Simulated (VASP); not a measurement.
# EuAl2Si2: magnetic orders

Is EuAl2Si2 a ferromagnet or an antiferromagnet at this level? The start is a cell from a database of measured crystal structures.

Program: VASP 6.6.1. Level of theory: PBE, DFT+U (Eu f 6 eV), spin-polarised, from parallel moments; plane waves and PAW (Eu, Al, Si), in the first sound run; inputs show where later runs differ. Results are calculated unless marked as measured.

### 1. The starting structure

Symmetry: P-3m1, No. 164, trigonal system. The conventional cell has a = 4.181 Å, b = 4.181 Å, c = 7.259 Å, α = 90.00°, β = 90.00°, γ = 120.00°. Nearest to Eu lie 6 Si at 3.07 Å. Nearest to Al lie 4 Si at 2.54 to 2.67 Å. Nearest to Si lie 4 Al at 2.54 to 2.67 Å and 3 Eu at 3.07 Å. Farther neighbours are not listed.

Structure file:

```cif
data_structure
_symmetry_space_group_name_H-M 'P-3m1'
_symmetry_Int_Tables_number 164
_cell_length_a 4.1810
_cell_length_b 4.1810
_cell_length_c 7.2590
_cell_angle_alpha 90.000
_cell_angle_beta 90.000
_cell_angle_gamma 120.000
_cell_volume 109.89
loop_
_atom_site_label
_atom_site_type_symbol
_atom_site_symmetry_multiplicity
_atom_site_Wyckoff_symbol
_atom_site_fract_x
_atom_site_fract_y
_atom_site_fract_z
_atom_site_occupancy
Eu1 Eu 1 a 0.00000 0.00000 0.00000 1
Al1 Al 2 d 0.33333 0.66667 0.62980 1
Si1 Si 2 d 0.33333 0.66667 0.26170 1
```

### 2. Magnetic order, 5 atoms, start order ferro

Each run starts from other signs of the moments at the same geometry and cutoff; gentle mixing helps it keep them. Any wave vector in a name is a fraction of the reciprocal vectors of the first cell as typed.

The input, INCAR:

```
SYSTEM = EuAl2Si2
PREC = Accurate
ENCUT = 420
EDIFF = 1E-06
NELM = 150
ISMEAR = -1
SIGMA = 0.1
LREAL = .FALSE.
ALGO = Normal
GGA = PE
NBANDS = 23
ISPIN = 2
MAGMOM = 7 0 0 0 0
LDAU = .TRUE.
LDAUTYPE = 2
LDAUL = 3 -1 -1
LDAUU = 6 0 0
LDAUJ = 0 0 0
LDAUPRINT = 1
LASPH = .TRUE.
LMAXMIX = 6
AMIX = 0.2
BMIX = 1E-04
AMIX_MAG = 0.8
BMIX_MAG = 1E-04
LORBIT = 11
LWAVE = .FALSE.
LCHARG = .TRUE.
KPAR = 4
```

The input, POSCAR:

```
EuAl2Si2
1.0
    4.1810000000      0.0000000000      0.0000000000
   -2.0905000000      3.6208522132      0.0000000000
    0.0000000000      0.0000000000      7.2590000000
Eu Al Si
1 2 2
Direct
    0.0000000000      0.0000000000      0.0000000000
    0.3333333333      0.6666666667      0.6298000000
    0.6666666667      0.3333333333      0.3702000000
    0.3333333333      0.6666666667      0.2617000000
    0.6666666667      0.3333333333      0.7383000000
```

The input, KPOINTS:

```
Automatic mesh
0
Gamma
12 12 6
0 0 0
```

PAW data sets: Eu, Al and Si (PBE family, release 64).

Run with:

```console
$ mpirun -np 4 vasp_std
```

What it wrote:

```text
[banner, memory and clock lines left out]
running    4 mpi-ranks, on    1 nodes
 distrk:  each k-point on    1 cores,    4 groups
 distr:  one band on    1 cores,    1 groups

 POSCAR found type information on POSCAR EuAlSi
 POSCAR found :  3 types and       5 ions
 LDA part: xc-table for (Slater+PW92), standard interpolation
 POSCAR, INCAR and KPOINTS ok, starting setup
 FFT: planning ... GRIDC
 FFT: planning ... GRID_SOFT
 FFT: planning ... GRID
 WAVECAR not read
 entering main loop
       N       E                     dE             d eps       ncg     rms          rms(c)
DAV:   1     0.164589361865E+03    0.16459E+03   -0.10303E+04 11611   0.336E+03
DAV:   2     0.355102219990E+01   -0.16104E+03   -0.14272E+03 13597   0.355E+02
DAV:   3    -0.226225305135E+02   -0.26174E+02   -0.25703E+02 14695   0.120E+02
DAV:   4    -0.248692265687E+02   -0.22467E+01   -0.22404E+01 17234   0.281E+01
DAV:   5    -0.250439392776E+02   -0.17471E+00   -0.17459E+00 16608   0.787E+00    0.329E+01
DAV:   6    -0.307011559093E+02   -0.56572E+01   -0.14651E+00 15378   0.286E+01    0.183E+01
DAV:   7    -0.306713170416E+02    0.29839E-01   -0.14706E+00 15970   0.308E+01    0.130E+01
DAV:   8    -0.306645906737E+02    0.67264E-02   -0.25244E-01 15409   0.106E+01    0.939E+00
DAV:   9    -0.306605880584E+02    0.40026E-02   -0.82364E-02 16087   0.232E+00    0.519E+00
DAV:  10    -0.306651883653E+02   -0.46003E-02   -0.19859E-02 14278   0.162E+00    0.287E+00
DAV:  11    -0.306628411413E+02    0.23472E-02   -0.17044E-02 15791   0.313E+00    0.103E+00
DAV:  12    -0.306612865243E+02    0.15546E-02   -0.49230E-03 13489   0.810E-01    0.656E-01
DAV:  13    -0.306612936720E+02   -0.71477E-05   -0.72908E-04 16861   0.311E-01    0.486E-01
DAV:  14    -0.306612558668E+02    0.37805E-04   -0.10408E-04 15003   0.920E-02    0.394E-01
DAV:  15    -0.306611899593E+02    0.65908E-04   -0.19215E-04 13798   0.110E-01    0.232E-01
DAV:  16    -0.306611995003E+02   -0.95410E-05   -0.76933E-05 14214   0.451E-02    0.140E-01
DAV:  17    -0.306611996201E+02   -0.11978E-06   -0.12711E-05 14976   0.549E-02    0.813E-02
DAV:  18    -0.306611996822E+02   -0.62192E-07   -0.25224E-06  9459   0.962E-03
   1 F= -.30661200E+02 E0= -.30649181E+02  d E =-.240364E-01  mag=     7.0067
```

Elapsed: 5.7 min, on 4 MPI ranks of AMD EPYC 7R43, shared host; peak memory 1.8 GiB; 23 min of CPU time.

The logs omit lines about the potential files and the build; timing stands in the text.

From OUTCAR (step 2):

```text
ion  position               nearest neighbor table
   1  0.000  0.000  0.000-   4 3.07   5 3.07   4 3.07   5 3.07   5 3.07   4 3.07
   2  0.333  0.667  0.630-   5 2.54   5 2.54   5 2.54   4 2.67   3 3.06   3 3.06   3 3.06
   3  0.667  0.333  0.370-   4 2.54   4 2.54   4 2.54   5 2.67   2 3.06   2 3.06   2 3.06
   4  0.333  0.667  0.262-   3 2.54   3 2.54   3 2.54   2 2.67   1 3.07   1 3.07   1 3.07
   5  0.667  0.333  0.738-   2 2.54   2 2.54   2 2.54   3 2.67   1 3.07   1 3.07   1 3.07

  LATTYP: Found a hexagonal cell.
 ALAT       =     4.1810000000
 C/A-ratio  =     1.7361875149

 Subroutine GETGRP returns: Found 12 space group operations
 (whereof 12 operations were pure point group operations)

The static configuration has the point symmetry D_3d.

 Found    100 irreducible k-points:

   k-points           NKPTS =    100   k-points in BZ     NKDIM =    100   number of bands    NBANDS=     23

   dimension x,y,z NGX =    28 NGY =   28 NGZ =   50
   dimension x,y,z NGXF=    56 NGYF=   56 NGZF=  100

   ENCUT  =  420.0 eV  30.87 Ry    5.56 a.u.   6.99  6.99 12.13*2*pi/ulx,y,z

   NELECT =      31.0000    total number of electrons

 k-points in reciprocal lattice and weights: Automatic mesh
   0.00000000  0.00000000  0.00000000       0.001
   0.08333333  0.00000000  0.00000000       0.007
   0.16666667 -0.00000000  0.00000000       0.007
   0.25000000 -0.00000000  0.00000000       0.007
   0.33333333 -0.00000000  0.00000000       0.007
   0.41666667 -0.00000000  0.00000000       0.007
   0.50000000 -0.00000000  0.00000000       0.003
   0.08333333  0.08333333  0.00000000       0.007
   0.16666667  0.08333333  0.00000000       0.014
[...]
0.33333333  0.25000000  0.50000000       0.014
   0.33333333  0.33333333  0.50000000       0.002

atom =   1  type =  1  l = 3

 onsite density matrix

spin component  1

  0.9704  0.0000 -0.0000 -0.0027 -0.0000  0.0000  0.0000
  0.0000  0.9676  0.0000  0.0000  0.0041  0.0000 -0.0000
 -0.0000  0.0000  0.9677 -0.0000  0.0000  0.0041  0.0000
 -0.0027  0.0000 -0.0000  0.9724 -0.0000 -0.0000  0.0000
 -0.0000  0.0041  0.0000 -0.0000  0.9677  0.0000 -0.0000
  0.0000  0.0000  0.0041 -0.0000  0.0000  0.9676  0.0000
  0.0000 -0.0000  0.0000  0.0000 -0.0000  0.0000  0.9733

spin component  2

  0.0009  0.0000 -0.0000  0.0008 -0.0000 -0.0000  0.0000
  0.0000  0.0020  0.0000 -0.0000 -0.0002 -0.0000  0.0000
 -0.0000  0.0000  0.0010 -0.0000 -0.0000 -0.0002  0.0000
  0.0008 -0.0000 -0.0000  0.0009 -0.0000 -0.0000  0.0000
 -0.0000 -0.0002 -0.0000 -0.0000  0.0010  0.0000 -0.0000
 -0.0000 -0.0000 -0.0002 -0.0000  0.0000  0.0020  0.0000
  0.0000  0.0000  0.0000  0.0000 -0.0000  0.0000  0.0006

 occupancies and eigenvectors

  o =  0.0002  v =  0.0000  0.0000  0.0000  0.0000  0.0000  0.0000  0.0000  0.7003 -0.0000  0.0000 -0.7139 -0.0000 -0.0000  0.0000      0.0000  0.0000  0.0000  0.0000  0.0000  0.0000  0.0000  0.0000  0.0000  0.0000  0.0000  0.0000  0.0000  0.0000
  o =  0.0006  v =  0.0000  0.0000  0.0000  0.0000  0.0000  0.0000  0.0000 -0.0000  0.0000 -0.0000 -0.0000  0.0000 -0.0000  1.0000      0.0000  0.0000  0.0000  0.0000  0.0000  0.0000  0.0000  0.0000  0.0000  0.0000  0.0000  0.0000  0.0000  0.0000
  o =  0.0009  v =  0.0000  0.0000  0.0000  0.0000  0.0000  0.0000  0.0000  0.0000  0.0000  0.9762  0.0000  0.0000  0.2169  0.0000      0.0000  0.0000  0.0000  0.0000  0.0000  0.0000  0.0000  0.0000  0.0000  0.0000  0.0000  0.0000  0.0000  0.0000
  o =  0.0009  v =  0.0000  0.0000  0.0000  0.0000  0.0000  0.0000  0.0000 -0.0000 -0.2169  0.0000  0.0000 -0.9762  0.0000  0.0000      0.0000  0.0000  0.0000  0.0000  0.0000  0.0000  0.0000  0.0000  0.0000  0.0000  0.0000  0.0000  0.0000  0.0000
  o =  0.0017  v =  0.0000  0.0000  0.0000  0.0000  0.0000  0.0000  0.0000  0.7139 -0.0000 -0.0000  0.7003  0.0000  0.0000  0.0000      0.0000  0.0000  0.0000  0.0000  0.0000  0.0000  0.0000  0.0000  0.0000  0.0000  0.0000  0.0000  0.0000  0.0000
  o =  0.0020  v =  0.0000  0.0000  0.0000  0.0000  0.0000  0.0000  0.0000  0.0000  0.0000  0.2169  0.0000 -0.0000 -0.9762 -0.0000      0.0000  0.0000  0.0000  0.0000  0.0000  0.0000  0.0000  0.0000  0.0000  0.0000  0.0000  0.0000  0.0000  0.0000
  o =  0.0020  v =  0.0000  0.0000  0.0000  0.0000  0.0000  0.0000  0.0000 -0.0000 -0.9762  0.0000 -0.0000  0.2169 -0.0000 -0.0000      0.0000  0.0000  0.0000  0.0000  0.0000  0.0000  0.0000  0.0000  0.0000  0.0000  0.0000  0.0000  0.0000  0.0000
  o =  0.9636  v =  0.0000  0.0000  0.7027 -0.0000 -0.0000 -0.7115 -0.0000  0.0000  0.0000  0.0000  0.0000  0.0000  0.0000  0.0000      0.0000  0.0000  0.0000  0.0000  0.0000  0.0000  0.0000  0.0000  0.0000  0.0000  0.0000  0.0000  0.0000  0.0000
  o =  0.9636  v = -0.0000  0.7115 -0.0000  0.0000 -0.7027  0.0000 -0.0000  0.0000  0.0000  0.0000  0.0000  0.0000  0.0000  0.0000      0.0000  0.0000  0.0000  0.0000  0.0000  0.0000  0.0000  0.0000  0.0000  0.0000  0.0000  0.0000  0.0000  0.0000
  o =  0.9685  v =  0.8169 -0.0000  0.0000  0.5768 -0.0000  0.0000 -0.0000  0.0000  0.0000  0.0000  0.0000  0.0000  0.0000  0.0000      0.0000  0.0000  0.0000  0.0000  0.0000  0.0000  0.0000  0.0000  0.0000  0.0000  0.0000  0.0000  0.0000  0.0000
  o =  0.9718  v =  0.0000  0.0000 -0.7115  0.0000  0.0000 -0.7027  0.0000  0.0000  0.0000  0.0000  0.0000  0.0000  0.0000  0.0000      0.0000  0.0000  0.0000  0.0000  0.0000  0.0000  0.0000  0.0000  0.0000  0.0000  0.0000  0.0000  0.0000  0.0000
  o =  0.9718  v =  0.0000 -0.7027 -0.0000  0.0000 -0.7115 -0.0000 -0.0000  0.0000  0.0000  0.0000  0.0000  0.0000  0.0000  0.0000      0.0000  0.0000  0.0000  0.0000  0.0000  0.0000  0.0000  0.0000  0.0000  0.0000  0.0000  0.0000  0.0000  0.0000
  o =  0.9733  v = -0.0000  0.0000 -0.0000  0.0000  0.0000 -0.0000 -1.0000  0.0000  0.0000  0.0000  0.0000  0.0000  0.0000  0.0000      0.0000  0.0000  0.0000  0.0000  0.0000  0.0000  0.0000  0.0000  0.0000  0.0000  0.0000  0.0000  0.0000  0.0000
  o =  0.9743  v = -0.5768  0.0000 -0.0000  0.8169  0.0000 -0.0000  0.0000  0.0000  0.0000  0.0000  0.0000  0.0000  0.0000  0.0000      0.0000  0.0000  0.0000  0.0000  0.0000  0.0000  0.0000  0.0000  0.0000  0.0000  0.0000  0.0000  0.0000  0.0000

 average (electrostatic) potential at core
       1 -35.8322       2 -75.5356       3 -75.5356       4 -83.6302       5 -83.6302

 E-fermi :   5.1346

 spin component 1
 k-point     1 :       0.0000    0.0000    0.0000
  band No.  band energies     occupation
    ...
     12       3.8359      1.00000
     13       3.9156      0.99999
     14       3.9938      0.99999
     15       3.9938      0.99999
     16       4.0604      0.99998
     17       5.3530      0.10113
     18       5.6170      0.00797
     19       5.6170      0.00797
     20       5.9709      0.00023
     21       6.1381      0.00004
    ...

 k-point     2 :       0.0833    0.0000    0.0000
  band No.  band energies     occupation
    ...
     13       3.9345      0.99999
     14       4.0024      0.99999
     15       4.0140      0.99999
     16       4.0750      0.99997
     17       4.9677      0.84144
     18       5.3396      0.11401
     19       5.3655      0.09038
     20       6.0337      0.00012
     21       6.4463      0.00000
     22       7.2223      0.00000
    ...

 k-point     3 :       0.1667   -0.0000    0.0000
  band No.  band energies     occupation
    ...
     15       4.0114      0.99999
     16       4.1036      0.99997
     17       4.2971      0.99977
     18       4.8811      0.92655
     19       5.0283      0.74317
     20       5.8959      0.00049
     21       6.8375      0.00000
     22       7.3791      0.00000
     23       7.4852      0.00000

 k-point     4 :       0.2500   -0.0000    0.0000
  band No.  band energies     occupation
    ...
     15       3.9952      0.99999
     16       4.1045      0.99997
     17       4.1139      0.99996
     18       4.4876      0.99845
     19       4.5848      0.99592
     20       5.5075      0.02344
     21       7.1526      0.00000
     22       7.3253      0.00000
     23       7.8166      0.00000

 k-point     5 :       0.3333   -0.0000    0.0000
  band No.  band energies     occupation
    ...
     15       3.9783      0.99999
     16       4.0513      0.99998
     17       4.1025      0.99997
     18       4.2295      0.99988
     19       4.2367      0.99987
     20       5.1470      0.46899
     21       7.0705      0.00000
     22       7.7883      0.00000
     23       8.0653      0.00000

 k-point     6 :       0.4167   -0.0000    0.0000
  band No.  band energies     occupation
    ...
     16       4.0357      0.99998
     17       4.0500      0.99998
     18       4.1044      0.99997
     19       4.1492      0.99995
     20       4.8929      0.91806
     21       6.9585      0.00000
     22       7.7546      0.00000
     23       8.4514      0.00000

  Total        0.2457281      0.2457281     -1.0494466      0.0000000     -0.0000000      0.0000000
  in kB        3.5825949      3.5825949    -15.3004135      0.0000000     -0.0000000      0.0000000
  external PRESSURE =      -2.7117412 kB  Pullay stress =       0.0000000 kB

  energy-cutoff  :      420.00
  volume of cell :      109.89
      direct lattice vectors                 reciprocal lattice vectors
     4.181000000  0.000000000  0.000000000     0.239177230  0.138089038  0.000000000
    -2.090500000  3.620852213  0.000000000     0.000000000  0.276178077  0.000000000
     0.000000000  0.000000000  7.259000000     0.000000000  0.000000000  0.137760022

 POSITION                                       TOTAL-FORCE (eV/Angst)
 -----------------------------------------------------------------------------------
      0.00000      0.00000      0.00000        -0.000000      0.000000      0.000000
     -0.00000      2.41390      4.57172         0.000000     -0.000000     -0.109511
      2.09050      1.20695      2.68728         0.000000      0.000000      0.109511
     -0.00000      2.41390      1.89968        -0.000000      0.000000      0.560139
      2.09050      1.20695      5.35932        -0.000000     -0.000000     -0.560139
 -----------------------------------------------------------------------------------
    total drift:                                0.000000      0.000000      0.000000

  FREE ENERGIE OF THE ION-ELECTRON SYSTEM (eV)
  ---------------------------------------------------
  free  energy   TOTEN  =       -30.6611996822 eV

  energy  without entropy=      -30.6371632973  energy(sigma->0) =      -30.64918149

 total charge
# of ion       s       p       d       f       tot
--------------------------------------------------
    1        2.037   5.763   0.324   6.787  14.912
    2        0.399   0.353   0.000   0.000   0.751
    3        0.399   0.353   0.000   0.000   0.751
    4        0.775   0.933   0.000   0.000   1.708
    5        0.775   0.933   0.000   0.000   1.708
--------------------------------------------------
tot          4.383   8.334   0.324   6.787  19.829

 magnetization (x)
# of ion       s       p       d       f       tot
--------------------------------------------------
    1       -0.013  -0.113   0.066   6.771   6.711
    2       -0.002  -0.004   0.000   0.000  -0.006
    3       -0.002  -0.004   0.000   0.000  -0.006
    4       -0.007  -0.016   0.000   0.000  -0.023
    5       -0.007  -0.016   0.000   0.000  -0.023
--------------------------------------------------
tot         -0.030  -0.153   0.066   6.771   6.654

[... 6 further parts left out ...]
```

The cell holds one magnetic atom, so no antiferromagnetic order fits into it.

Numbers from this step:

| Property | Result |
| --- | --- |
| electronic cycles | 18 |
| electrons | 31 |
| free energy (TOTEN) | -30.66 eV |
| energy at zero smearing | -30.65 eV |
| Fermi energy | 5.135 eV |
| moment of the cell, from the last line of the log | 7.007 μB |
| metallic | yes |

Spin moment in the PAW sphere by atom:

| atom | spin moment in the PAW sphere (μB) |
| --- | --- |
| Eu1 | 6.71 |
| Al2 | -0.01 |
| Al3 | -0.01 |
| Si4 | -0.02 |
| Si5 | -0.02 |

Force by atom:

| atom | x (eV/Å) | y (eV/Å) | z (eV/Å) | size |
| --- | --- | --- | --- | --- |
| Eu1 | 0.000 | 0.000 | 0.000 | 0.000 |
| Al2 | 0.000 | 0.000 | -0.110 | 0.110 |
| Al3 | 0.000 | 0.000 | 0.110 | 0.110 |
| Si4 | 0.000 | 0.000 | 0.560 | 0.560 |
| Si5 | 0.000 | 0.000 | -0.560 | 0.560 |

Spin density in the ac plane at fractional y = 0.333, with atoms of Al and Si within 0.2 Å of it.

Ten even steps from '0' (-0.97 × 1e-2 e/Å³) to '9' (3.90 × 1e-2 e/Å³), each cell a mean:
```
57885432222234
45664432211233
34443321100122
33333211000012
22222210000011
22222110121111
12221111121111
11221111111111
11211111111111
11211111111111
11211111111111
11111111111111
11111111222111
11111111111111
11111111111111
11211111111111
12221111111111
22222111111111
22222222222222
23332222222222
33443322222223
45554332222233
56875433222334
58996433222334
```
Columns run along a (4.2 Å), rows up along c (7.3 Å). Atoms in or near the plane, at fractional coordinates: Al at (0.67, 0.37), Si at (0.67, 0.74).

Valence density in the ac plane at fractional y = 0.333, with atoms of Al and Si within 0.2 Å of it. It is the smooth field of the valence electrons, not physical close to the nuclei.

Values in e/Å³, 24 rows by 14 columns, each cell a mean:
```
 0.13  0.19  0.23  0.21  0.15  0.11  0.09  0.09  0.10  0.11  0.10  0.09  0.09  0.10
 0.12  0.14  0.16  0.15  0.12  0.11  0.12  0.14  0.17  0.18  0.17  0.15  0.12  0.11
 0.11  0.10  0.10  0.10  0.11  0.13  0.18  0.23  0.30  0.32  0.30  0.26  0.19  0.15
 0.13  0.10  0.09  0.09  0.12  0.16  0.25  0.33  0.39  0.40  0.40  0.37  0.27  0.19
 0.16  0.12  0.10  0.10  0.14  0.21  0.33  0.40  0.32  0.23  0.29  0.39  0.35  0.25
 0.19  0.14  0.12  0.12  0.17  0.25  0.37  0.39  0.15 -0.07  0.07  0.33  0.39  0.30
 0.20  0.15  0.13  0.14  0.19  0.26  0.38  0.39  0.15 -0.05  0.08  0.33  0.40  0.31
 0.20  0.15  0.13  0.14  0.18  0.24  0.34  0.39  0.33  0.24  0.30  0.38  0.36  0.28
 0.17  0.14  0.12  0.13  0.16  0.20  0.28  0.34  0.38  0.39  0.39  0.37  0.29  0.23
 0.14  0.12  0.10  0.11  0.13  0.16  0.21  0.26  0.32  0.34  0.33  0.29  0.22  0.18
 0.11  0.10  0.09  0.09  0.11  0.13  0.17  0.21  0.26  0.29  0.27  0.23  0.18  0.15
 0.10  0.09  0.08  0.09  0.10  0.12  0.15  0.19  0.23  0.24  0.23  0.21  0.16  0.13
 0.11  0.09  0.09  0.09  0.10  0.12  0.16  0.18  0.19  0.19  0.19  0.18  0.16  0.14
 0.13  0.11  0.11  0.11  0.12  0.15  0.17  0.16  0.11  0.08  0.10  0.14  0.17  0.16
 0.16  0.14  0.13  0.14  0.15  0.18  0.19  0.16  0.06  0.01  0.04  0.12  0.19  0.19
 0.20  0.18  0.17  0.18  0.19  0.21  0.22  0.18  0.08  0.03  0.06  0.15  0.22  0.22
 0.21  0.21  0.20  0.20  0.21  0.22  0.23  0.21  0.14  0.10  0.13  0.18  0.23  0.23
 0.21  0.22  0.22  0.22  0.21  0.21  0.21  0.20  0.17  0.15  0.16  0.19  0.20  0.21
 0.19  0.20  0.21  0.20  0.19  0.18  0.16  0.15  0.14  0.13  0.14  0.15  0.16  0.17
 0.15  0.17  0.19  0.18  0.16  0.14  0.12  0.10  0.09  0.09  0.09  0.10  0.11  0.13
 0.13  0.15  0.17  0.16  0.13  0.11  0.08  0.07  0.06  0.06  0.06  0.07  0.08  0.10
 0.12  0.16  0.19  0.18  0.13  0.09  0.07  0.05  0.05  0.05  0.05  0.05  0.06  0.08
 0.13  0.20  0.24  0.22  0.15  0.10  0.06  0.05  0.05  0.05  0.05  0.05  0.06  0.08
 0.14  0.22  0.27  0.25  0.16  0.10  0.07  0.06  0.06  0.06  0.06  0.06  0.06  0.09
```
Columns run along a (4.2 Å), rows up along c (7.3 Å). Atoms in or near the plane, at fractional coordinates: Al at (0.67, 0.37), Si at (0.67, 0.74).

The largest moment at the end is 6.71 μB, and the moments of the cell sum to 7.01 μB.

[end of part 1 of 3]

[Lines on the potential files, build, host, timing and source positions are cut from VASP's logs without a mark.]

[Logs are printed without paths, hosts, clocks, repeated set-up lines and the standing remarks that a program may print on its own settings, such as how far it seeks lower states.]

[Hosts, paths, dates, database ids (printed as entryN), source tags and the programs' standing remarks are cut or masked in the printed files.]

[Runs that stopped without an error message from VASP are left out.]

[In band tables of VASP the shares of atoms and orbitals are scaled to a sum of 1 inside the atoms' spheres.]
